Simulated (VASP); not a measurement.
# Band-edge properties of K2Te, part 7 of 8

Wanted: where the band edges of K2Te lie, how heavy the carriers are and how strain moves the gap. The start is a cell from a database of measured crystal structures.

VASP 6.6.1, plane waves and PAW; the level of theory is named at each step.

So far, least gap on mesh and path (eV): step 3 (bands on a dense mesh, LDA) 1.97; step 5 (bands with spin-orbit coupling, LDA, spin-orbit coupling) 1.76; step 8 (bands on the mesh of the strain series, LDA) 1.97; step 10 (bands of the strained cell, strain hydrostatic -0.5 %, LDA) 2.01.

The database entry behind the starting cell differs from later determinations by our own check (0.1 to 0.3 % short, probably kX units), so it need not match the best structure at ambient conditions.

## 13. Strained cell, atoms relaxed, strain along x -0.5 %

Level of this step: LDA; plane waves and PAW (K_sv, Te) (VASP).

File INCAR:

```
SYSTEM = K2Te
PREC = Accurate
ENCUT = 400
EDIFF = 1E-06
NELM = 100
ISMEAR = 0
SIGMA = 0.02
LREAL = .FALSE.
ALGO = Normal
GGA = CA
NBANDS = 18
LORBIT = 11
LWAVE = .FALSE.
LCHARG = .FALSE.
KPAR = 4
IBRION = 2
NSW = 30
ISIF = 2
EDIFFG = -0.003
```

File POSCAR:

```
K2Te
1.0
    0.0000000000      4.0760000000      4.0760000000
    4.0556200000      0.0000000000      4.0760000000
    4.0556200000      4.0760000000      0.0000000000
K Te
2 1
Direct
    0.2500000000      0.2500000000      0.2500000000
    0.7500000000      0.7500000000      0.7500000000
    0.0000000000      0.0000000000      0.0000000000
```

File KPOINTS:

```
Automatic mesh
0
Gamma
6 6 6
0 0 0
```

The projector-augmented-wave data sets are K_sv and Te (LDA family, release 64).

Run with:

```sh
mpirun -np 4 vasp_std
```

What it wrote:

```text
[... set-up lines as in an earlier step ...]
 entering main loop
       N       E                     dE             d eps       ncg     rms          rms(c)
DAV:   1     0.131680077006E+03    0.13168E+03   -0.90774E+03  1080   0.890E+02
DAV:   2     0.111651376470E+01   -0.13056E+03   -0.12794E+03  1194   0.286E+02
DAV:   3    -0.956371183213E+01   -0.10680E+02   -0.10649E+02  2026   0.618E+01
DAV:   4    -0.987812402629E+01   -0.31441E+00   -0.31428E+00  1500   0.990E+00
[...]
DAV:  12    -0.922165616467E+01   -0.85733E-05   -0.52014E-05  1388   0.239E-02    0.241E-02
DAV:  13    -0.922166665001E+01   -0.10485E-04   -0.11092E-05   948   0.160E-02    0.720E-03
DAV:  14    -0.922166671425E+01   -0.64242E-07   -0.94899E-07  1170   0.554E-03
   1 F= -.92216667E+01 E0= -.92216667E+01  d E =-.922167E+01
[...]
reached required accuracy - stopping structural energy minimisation
```

Run time: 6.4 s. Hardware: 4 MPI ranks of Intel Xeon 6975P-C (Granite Rapids), shared host; peak memory 0.84 GiB; 24 s of CPU time.

Parts of OUTCAR (step 13):

```text
  Total       -0.8590092     -0.9248057     -0.9248057      0.0000000      0.0000000      0.0000000
  in kB      -10.2129874    -10.9952589    -10.9952589      0.0000000      0.0000000      0.0000000
  external PRESSURE =     -10.7345017 kB  Pullay stress =       0.0000000 kB

 POSITION                                       TOTAL-FORCE (eV/Angst)
 -----------------------------------------------------------------------------------
      2.02781      2.03800      2.03800        -0.000000      0.000000      0.000000
      6.08343      6.11400      6.11400         0.000000     -0.000000     -0.000000
      0.00000      0.00000      0.00000        -0.000000     -0.000000      0.000000
 -----------------------------------------------------------------------------------
    total drift:                                0.000000     -0.000000      0.000000

  FREE ENERGIE OF THE ION-ELECTRON SYSTEM (eV)
  ---------------------------------------------------
  free  energy   TOTEN  =        -9.2216667143 eV

  energy  without entropy=       -9.2216667143  energy(sigma->0) =       -9.22166671

[... 1 part as in an earlier step ...]

[... 3 further parts left out ...]
[key lines of the parts left out:]
E-fermi :  -0.2003
```

The run keeps the 16 symmetry operations of its start, so it cannot find a distortion of lower symmetry.

The forces vanish from the start, and no atom moves.

## 14. Bands of the strained cell, strain along x -0.5 %

Changes to INCAR since step 13:

```diff
@@ -10,3 +10,3 @@
 GGA = CA
-NBANDS = 18
+NBANDS = 25
 LORBIT = 11
@@ -15,5 +15,2 @@
 KPAR = 4
-IBRION = 2
-NSW = 30
 ISIF = 2
-EDIFFG = -0.003
```

POSCAR is that of step 13.

KPOINTS is that of step 13.

File KPOINTS_OPT:

```
Line mode
16
Line-mode
Reciprocal
  0.00000000   0.00000000   0.00000000 GAMMA
  0.50000000   0.00000000   0.50000000 X

  0.50000000   0.00000000   0.50000000 X
  0.75251888   0.25251888   0.50000000 Y

  0.75251888   0.25251888   0.50000000 Y
  0.75251888   0.37625944   0.37625944 S

  0.75251888   0.37625944   0.37625944 S
  0.00000000   0.00000000   0.00000000 GAMMA

  0.00000000   0.00000000   0.00000000 GAMMA
  0.00000000  -0.50000000  -0.50000000 Z

  0.00000000  -0.50000000  -0.50000000 Z
  0.24748112  -0.37625944  -0.37625944 S1

  0.24748112  -0.37625944  -0.37625944 S1
  0.50000000   0.00000000   0.00000000 N

  0.50000000   0.00000000   0.00000000 N
  0.50000000  -0.25000000   0.25000000 P

  0.50000000  -0.25000000   0.25000000 P
  0.24748112  -0.50000000  -0.25251888 Y1

  0.24748112  -0.50000000  -0.25251888 Y1
  0.00000000  -0.50000000  -0.50000000 Z

  0.50000000   0.00000000   0.50000000 X
  0.50000000  -0.25000000   0.25000000 P
```

Run with:

```sh
mpirun -np 4 vasp_std
```

What it wrote:

```text
[... set-up lines as in an earlier step ...]
 entering main loop
       N       E                     dE             d eps       ncg     rms          rms(c)
DAV:   1     0.131686279568E+03    0.13169E+03   -0.86451E+03  1500   0.643E+02
DAV:   2     0.275419944582E+00   -0.13141E+03   -0.12688E+03  1760   0.229E+02
DAV:   3    -0.959537683257E+01   -0.98708E+01   -0.98194E+01  2872   0.428E+01
DAV:   4    -0.988305864504E+01   -0.28768E+00   -0.28746E+00  2104   0.701E+00
[...]
DAV:  12    -0.922166578534E+01   -0.69655E-05   -0.12098E-04  2119   0.325E-02    0.144E-02
DAV:  13    -0.922166700991E+01   -0.12246E-05   -0.18474E-05  1726   0.117E-02    0.120E-02
DAV:  14    -0.922166670357E+01    0.30634E-06   -0.33206E-06  1757   0.507E-03
   1 F= -.92216667E+01 E0= -.92216667E+01  d E =-.108777E-45
 Start KPOINTS_OPT (optional k-point list driver)
k-point batch [1-30\176]
       N       E                     dE             ncg
DAV:   1    -0.477450150170E+04   -0.16464E+05     1500
DAV:   2    -0.865277897941E+04   -0.38783E+04     1796
DAV:   3    -0.895212148323E+04   -0.29934E+03     2877
DAV:   4    -0.896110838961E+04   -0.89869E+01     2096
DAV:   5    -0.896156905540E+04   -0.46067E+00     2526
DAV:   6    -0.896157499225E+04   -0.59368E-02     2064
DAV:   7    -0.896157513447E+04   -0.14222E-03     2480
DAV:   8    -0.896157513784E+04   -0.33699E-05     1960
DAV:   9    -0.896157513799E+04   -0.14803E-06     1728
[...]
k-point batch [151-176\176]
       N       E                     dE             ncg
DAV:   1    -0.213668569560E+04   -0.18235E+05     1308
DAV:   2    -0.538663303738E+04   -0.32499E+04     1526
DAV:   3    -0.564357143996E+04   -0.25694E+03     2476
DAV:   4    -0.565214611216E+04   -0.85747E+01     1840
DAV:   5    -0.565252947746E+04   -0.38337E+00     2176
DAV:   6    -0.565253517460E+04   -0.56971E-02     1864
DAV:   7    -0.565253529762E+04   -0.12301E-03     2176
DAV:   8    -0.565253530057E+04   -0.29578E-05     1680
DAV:   9    -0.565253530071E+04   -0.13918E-06     1584
```

The job ended after 33 s (4 MPI ranks; peak memory 0.99 GiB; 2.2 min of CPU time).

From OUTCAR (step 14):

```text
  Total       -0.8613003     -0.9271228     -0.9271228      0.0000000      0.0000000     -0.0000000
  in kB      -10.2402264    -11.0228081    -11.0228081      0.0000000      0.0000000     -0.0000000
  external PRESSURE =     -10.7619475 kB  Pullay stress =       0.0000000 kB

 POSITION                                       TOTAL-FORCE (eV/Angst)
 -----------------------------------------------------------------------------------
      2.02781      2.03800      2.03800        -0.000000     -0.000000     -0.000000
      6.08343      6.11400      6.11400         0.000000      0.000000      0.000000
      0.00000      0.00000      0.00000         0.000000      0.000000      0.000000
 -----------------------------------------------------------------------------------
    total drift:                                0.000000     -0.000000      0.000000

  FREE ENERGIE OF THE ION-ELECTRON SYSTEM (eV)
  ---------------------------------------------------
  free  energy   TOTEN  =        -9.2216667036 eV

  energy  without entropy=       -9.2216667036  energy(sigma->0) =       -9.22166670

[... 1 part as in an earlier step ...]

[... 2 further parts left out ...]
[key lines of the parts left out:]
E-fermi :  -0.1804
```

The run ends at a pressure of -1.08 GPa.

## 15. Strained cell, atoms relaxed, strain along x 0.5 %

Changes to INCAR since step 14:

```diff
@@ -10,3 +10,3 @@
 GGA = CA
-NBANDS = 25
+NBANDS = 18
 LORBIT = 11
@@ -15,2 +15,5 @@
 KPAR = 4
+IBRION = 2
+NSW = 30
 ISIF = 2
+EDIFFG = -0.003
```

File POSCAR:

```
K2Te
1.0
    0.0000000000      4.0760000000      4.0760000000
    4.0963800000      0.0000000000      4.0760000000
    4.0963800000      4.0760000000      0.0000000000
K Te
2 1
Direct
    0.2500000000      0.2500000000      0.2500000000
    0.7500000000      0.7500000000      0.7500000000
    0.0000000000      0.0000000000      0.0000000000
```

KPOINTS is that of step 14.

Run with:

```sh
mpirun -np 4 vasp_std
```

What it wrote:

```text
[... set-up lines as in an earlier step ...]
 entering main loop
       N       E                     dE             d eps       ncg     rms          rms(c)
DAV:   1     0.131012012754E+03    0.13101E+03   -0.91038E+03  1080   0.894E+02
DAV:   2     0.121900755881E+01   -0.12979E+03   -0.12671E+03  1150   0.284E+02
DAV:   3    -0.951264338687E+01   -0.10732E+02   -0.10697E+02  2028   0.626E+01
DAV:   4    -0.987592435049E+01   -0.36328E+00   -0.36310E+00  1544   0.999E+00
[...]
DAV:  12    -0.921218500500E+01   -0.88157E-05   -0.49332E-05  1424   0.233E-02    0.226E-02
DAV:  13    -0.921219513344E+01   -0.10128E-04   -0.97633E-06   950   0.142E-02    0.644E-03
DAV:  14    -0.921219519285E+01   -0.59411E-07   -0.69444E-07  1180   0.485E-03
   1 F= -.92121952E+01 E0= -.92121952E+01  d E =-.921220E+01
[...]
reached required accuracy - stopping structural energy minimisation
```

Elapsed: 6.6 s, on 4 MPI ranks; peak memory 0.85 GiB; 24 s of CPU time.

Parts of OUTCAR (step 15):

```text
  Total       -1.0541454     -0.9874915     -0.9874915     -0.0000000      0.0000000      0.0000000
  in kB      -12.4083069    -11.6237262    -11.6237262     -0.0000000      0.0000000      0.0000000
  external PRESSURE =     -11.8852531 kB  Pullay stress =       0.0000000 kB

 POSITION                                       TOTAL-FORCE (eV/Angst)
 -----------------------------------------------------------------------------------
      2.04819      2.03800      2.03800        -0.000000     -0.000000     -0.000000
      6.14457      6.11400      6.11400         0.000000      0.000000      0.000000
      0.00000      0.00000      0.00000         0.000000     -0.000000     -0.000000
 -----------------------------------------------------------------------------------
    total drift:                                0.000000     -0.000000      0.000000

  FREE ENERGIE OF THE ION-ELECTRON SYSTEM (eV)
  ---------------------------------------------------
  free  energy   TOTEN  =        -9.2121951928 eV

  energy  without entropy=       -9.2121951928  energy(sigma->0) =       -9.21219519

[... 2 parts as in an earlier step ...]

[... 2 further parts left out ...]
[key lines of the parts left out:]
E-fermi :  -0.2567
```

The forces vanish from the start, and no atom moves.

## 16. Bands of the strained cell, strain along x 0.5 %

Changes to INCAR since step 15:

```diff
@@ -10,3 +10,3 @@
 GGA = CA
-NBANDS = 18
+NBANDS = 25
 LORBIT = 11
@@ -15,5 +15,2 @@
 KPAR = 4
-IBRION = 2
-NSW = 30
 ISIF = 2
-EDIFFG = -0.003
```

POSCAR is that of step 15.

KPOINTS is that of step 15.

File KPOINTS_OPT:

```
Line mode
16
Line-mode
Reciprocal
  0.00000000   0.00000000   0.00000000 GAMMA
  0.50000000   0.00000000   0.50000000 X

  0.50000000   0.00000000   0.50000000 X
  0.25248137  -0.24751863   0.50000000 Y

  0.25248137  -0.24751863   0.50000000 Y
  0.00000000  -0.37375931   0.37375931 S

  0.00000000  -0.37375931   0.37375931 S
  0.00000000   0.00000000   0.00000000 GAMMA

  0.00000000   0.00000000   0.00000000 GAMMA
  0.00000000   0.50000000   0.50000000 Z

  0.00000000   0.50000000   0.50000000 Z
  0.00000000   0.37375931   0.62624069 S1

  0.00000000   0.37375931   0.62624069 S1
  0.00000000   0.00000000   0.50000000 N

  0.00000000   0.00000000   0.50000000 N
  0.50000000   0.25000000   0.75000000 P

  0.50000000   0.25000000   0.75000000 P
  0.25248137   0.50000000   0.75248137 Y1

  0.25248137   0.50000000   0.75248137 Y1
  0.00000000   0.50000000   0.50000000 Z

  0.50000000   0.00000000   0.50000000 X
  0.50000000   0.25000000   0.75000000 P
```

Run with:

```sh
mpirun -np 4 vasp_std
```

What it wrote:

```text
[... set-up lines as in an earlier step ...]
 entering main loop
       N       E                     dE             d eps       ncg     rms          rms(c)
DAV:   1     0.127710208036E+03    0.12771E+03   -0.86613E+03  1500   0.640E+02
DAV:   2    -0.102483853896E-01   -0.12772E+03   -0.12393E+03  1772   0.224E+02
DAV:   3    -0.960671262368E+01   -0.95965E+01   -0.95443E+01  2887   0.426E+01
DAV:   4    -0.987808653382E+01   -0.27137E+00   -0.27121E+00  2119   0.683E+00
[...]
DAV:  12    -0.921219359664E+01   -0.44268E-05   -0.12833E-04  2156   0.327E-02    0.112E-02
DAV:  13    -0.921219564782E+01   -0.20512E-05   -0.17671E-05  1744   0.111E-02    0.130E-02
DAV:  14    -0.921219530270E+01    0.34512E-06   -0.48537E-06  1712   0.558E-03
   1 F= -.92121953E+01 E0= -.92121953E+01  d E =-.141862E-42
 Start KPOINTS_OPT (optional k-point list driver)
k-point batch [1-30\176]
       N       E                     dE             ncg
DAV:   1    -0.489451645246E+04   -0.16445E+05     1500
DAV:   2    -0.869560189450E+04   -0.38011E+04     1772
DAV:   3    -0.898666203878E+04   -0.29106E+03     2919
DAV:   4    -0.899495150827E+04   -0.82895E+01     2072
DAV:   5    -0.899536836901E+04   -0.41686E+00     2518
DAV:   6    -0.899537280130E+04   -0.44323E-02     2032
DAV:   7    -0.899537293964E+04   -0.13834E-03     2520
DAV:   8    -0.899537294290E+04   -0.32610E-05     1872
DAV:   9    -0.899537294307E+04   -0.17294E-06     1816
[...]
k-point batch [151-176\176]
       N       E                     dE             ncg
DAV:   2    -0.530774134087E+04   -0.33077E+04     1488
DAV:   3    -0.556641383633E+04   -0.25867E+03     2451
DAV:   4    -0.557485294289E+04   -0.84391E+01     1824
DAV:   5    -0.557521827937E+04   -0.36534E+00     2191
DAV:   6    -0.557522302637E+04   -0.47470E-02     1856
DAV:   7    -0.557522314082E+04   -0.11444E-03     2152
DAV:   8    -0.557522314342E+04   -0.26084E-05     1656
DAV:   9    -0.557522314357E+04   -0.15092E-06     1592
```

The job ended after 34 s (4 MPI ranks; peak memory 1 GiB).

Parts of OUTCAR (step 16):

```text
  Total       -1.0573779     -0.9906951     -0.9906951      0.0000000      0.0000000      0.0000000
  in kB      -12.4463566    -11.6614361    -11.6614361      0.0000000      0.0000000      0.0000000
  external PRESSURE =     -11.9230762 kB  Pullay stress =       0.0000000 kB

 POSITION                                       TOTAL-FORCE (eV/Angst)
 -----------------------------------------------------------------------------------
      2.04819      2.03800      2.03800         0.000000      0.000000      0.000000
      6.14457      6.11400      6.11400        -0.000000     -0.000000     -0.000000
      0.00000      0.00000      0.00000        -0.000000      0.000000      0.000000
 -----------------------------------------------------------------------------------
    total drift:                                0.000000     -0.000000      0.000000

  FREE ENERGIE OF THE ION-ELECTRON SYSTEM (eV)
  ---------------------------------------------------
  free  energy   TOTEN  =        -9.2121953027 eV

  energy  without entropy=       -9.2121953027  energy(sigma->0) =       -9.21219530

[... 2 parts as in an earlier step ...]

[... 1 further part left out ...]
[key lines of the parts left out:]
E-fermi :  -0.2208
```

Electronic bands along the path, in eV, zero at the valence-band top; v1 is the highest filled band, c1 the lowest empty one:

```
          point     v4     v3     v2     v1    c1    c2    c3    c4
              Γ  -8.59  -0.07  -0.06  -0.06  1.96  4.82  4.84  6.35
0.53 of the way  -8.49  -0.61  -0.05  -0.04  3.27  4.36  4.88  5.27
              X  -8.42  -0.82  -0.03  -0.03  2.98  4.11  5.83  6.21
0.53 of the way  -8.42  -0.71  -0.18  -0.05  3.13  4.34  5.55  5.86
              Y  -8.42  -0.46  -0.46  -0.06  3.29  4.85  4.90  5.47
0.47 of the way  -8.42  -0.58  -0.34  -0.04  3.28  4.59  5.19  5.55
              S  -8.42  -0.63  -0.30  -0.01  3.27  4.43  5.54  5.67
0.53 of the way  -8.51  -0.52  -0.11  -0.02  3.22  4.66  4.75  5.47
              Γ  -8.59  -0.07  -0.06  -0.06  1.96  4.82  4.84  6.35
0.53 of the way  -8.49  -0.61  -0.04  -0.04  3.26  4.33  4.89  5.28
              Z  -8.42  -0.83  -0.02  -0.02  2.97  4.12  5.82  6.17
0.47 of the way  -8.42  -0.78  -0.10  -0.02  3.04  4.22  5.82  5.93
             S1  -8.42  -0.63  -0.30  -0.01  3.27  4.43  5.54  5.67
0.47 of the way  -8.44  -0.65  -0.23   0.00  3.73  4.27  5.12  5.16
              N  -8.46  -0.76  -0.01   0.00  3.77  4.48  4.84  4.86
0.53 of the way  -8.44  -0.61  -0.27  -0.02  3.63  4.40  5.08  5.21
              P  -8.42  -0.46  -0.46  -0.06  3.28  4.87  4.87  5.45
0.47 of the way  -8.42  -0.63  -0.30  -0.02  3.26  4.41  5.56  5.66
             Y1  -8.42  -0.46  -0.46  -0.06  3.29  4.85  4.90  5.47
0.53 of the way  -8.42  -0.74  -0.15  -0.04  3.10  4.32  5.59  5.94
              Z  -8.42  -0.83  -0.02  -0.02  2.97  4.12  5.82  6.17
      jump to X  -8.42  -0.82  -0.03  -0.03  2.98  4.11  5.83  6.21
0.47 of the way  -8.42  -0.73  -0.15  -0.05  3.10  4.30  5.60  5.92
              P  -8.42  -0.46  -0.46  -0.06  3.28  4.87  4.87  5.45
```

Of the projections kept (K, Te), the largest for each band there; the rest of the weight can lie on other orbitals:

```
point       v4       v3       v2       v1       c1      c2       c3       c4
    Γ  Te 0.99  Te 0.93  Te 0.93  Te 0.93  Te 0.57  K 0.90   K 0.90   K 0.70
    X  Te 0.97  Te 0.90  Te 0.92  Te 0.92   K 0.85  K 0.86   K 1.00  Te 0.69
    Y  Te 0.97  Te 0.90  Te 0.90  Te 0.91   K 0.70  K 0.66   K 0.66   K 0.78
    S  Te 0.97  Te 0.90  Te 0.90  Te 0.92   K 0.74  K 0.68  Te 0.52   K 0.83
    Γ  Te 0.99  Te 0.93  Te 0.93  Te 0.93  Te 0.57  K 0.90   K 0.90   K 0.70
    Z  Te 0.97  Te 0.90  Te 0.92  Te 0.92   K 0.85  K 0.86   K 1.00  Te 0.69
```

For the least gap on mesh and path, step 8 gave 1.97 eV; this run, with strain along x 0.5 %, gives 1.96 eV.

## 17. Deformation of the gap

This step: gap under strain, LDA; plane waves and PAW (VASP 6.6.1).

The slopes are differences of the gaps above.

No new run; the numbers come from the runs before.

Linear strain along the axis, or along all three; slopes differ where strain splits an edge or moves it to another point. Gap under strain:

```
     strain  gap at -0.5 % (eV)  gap unstrained (eV)  gap at +0.5 % (eV)  slope under compression (eV per unit strain)  slope under tension (eV per unit strain)
hydrostatic               2.006                1.973                1.94                                         -6.52                                      -6.6
    along x                1.98                1.973               1.957                                         -1.32                                     -3.16
```

(Continued in part 8 of 8.)

[Lines on the potential files, build, host, timing and source positions are cut from VASP's logs without a mark.]

[Logs are printed without paths, hosts, clocks, repeated set-up lines and the standing remarks that a program may print on its own settings, such as how far it seeks lower states.]

[Hosts, paths, dates, database ids (printed as entryN), source tags and the programs' standing remarks are cut or masked in the printed files.]

[In band tables of VASP the shares of atoms and orbitals are scaled to a sum of 1 inside the atoms' spheres.]
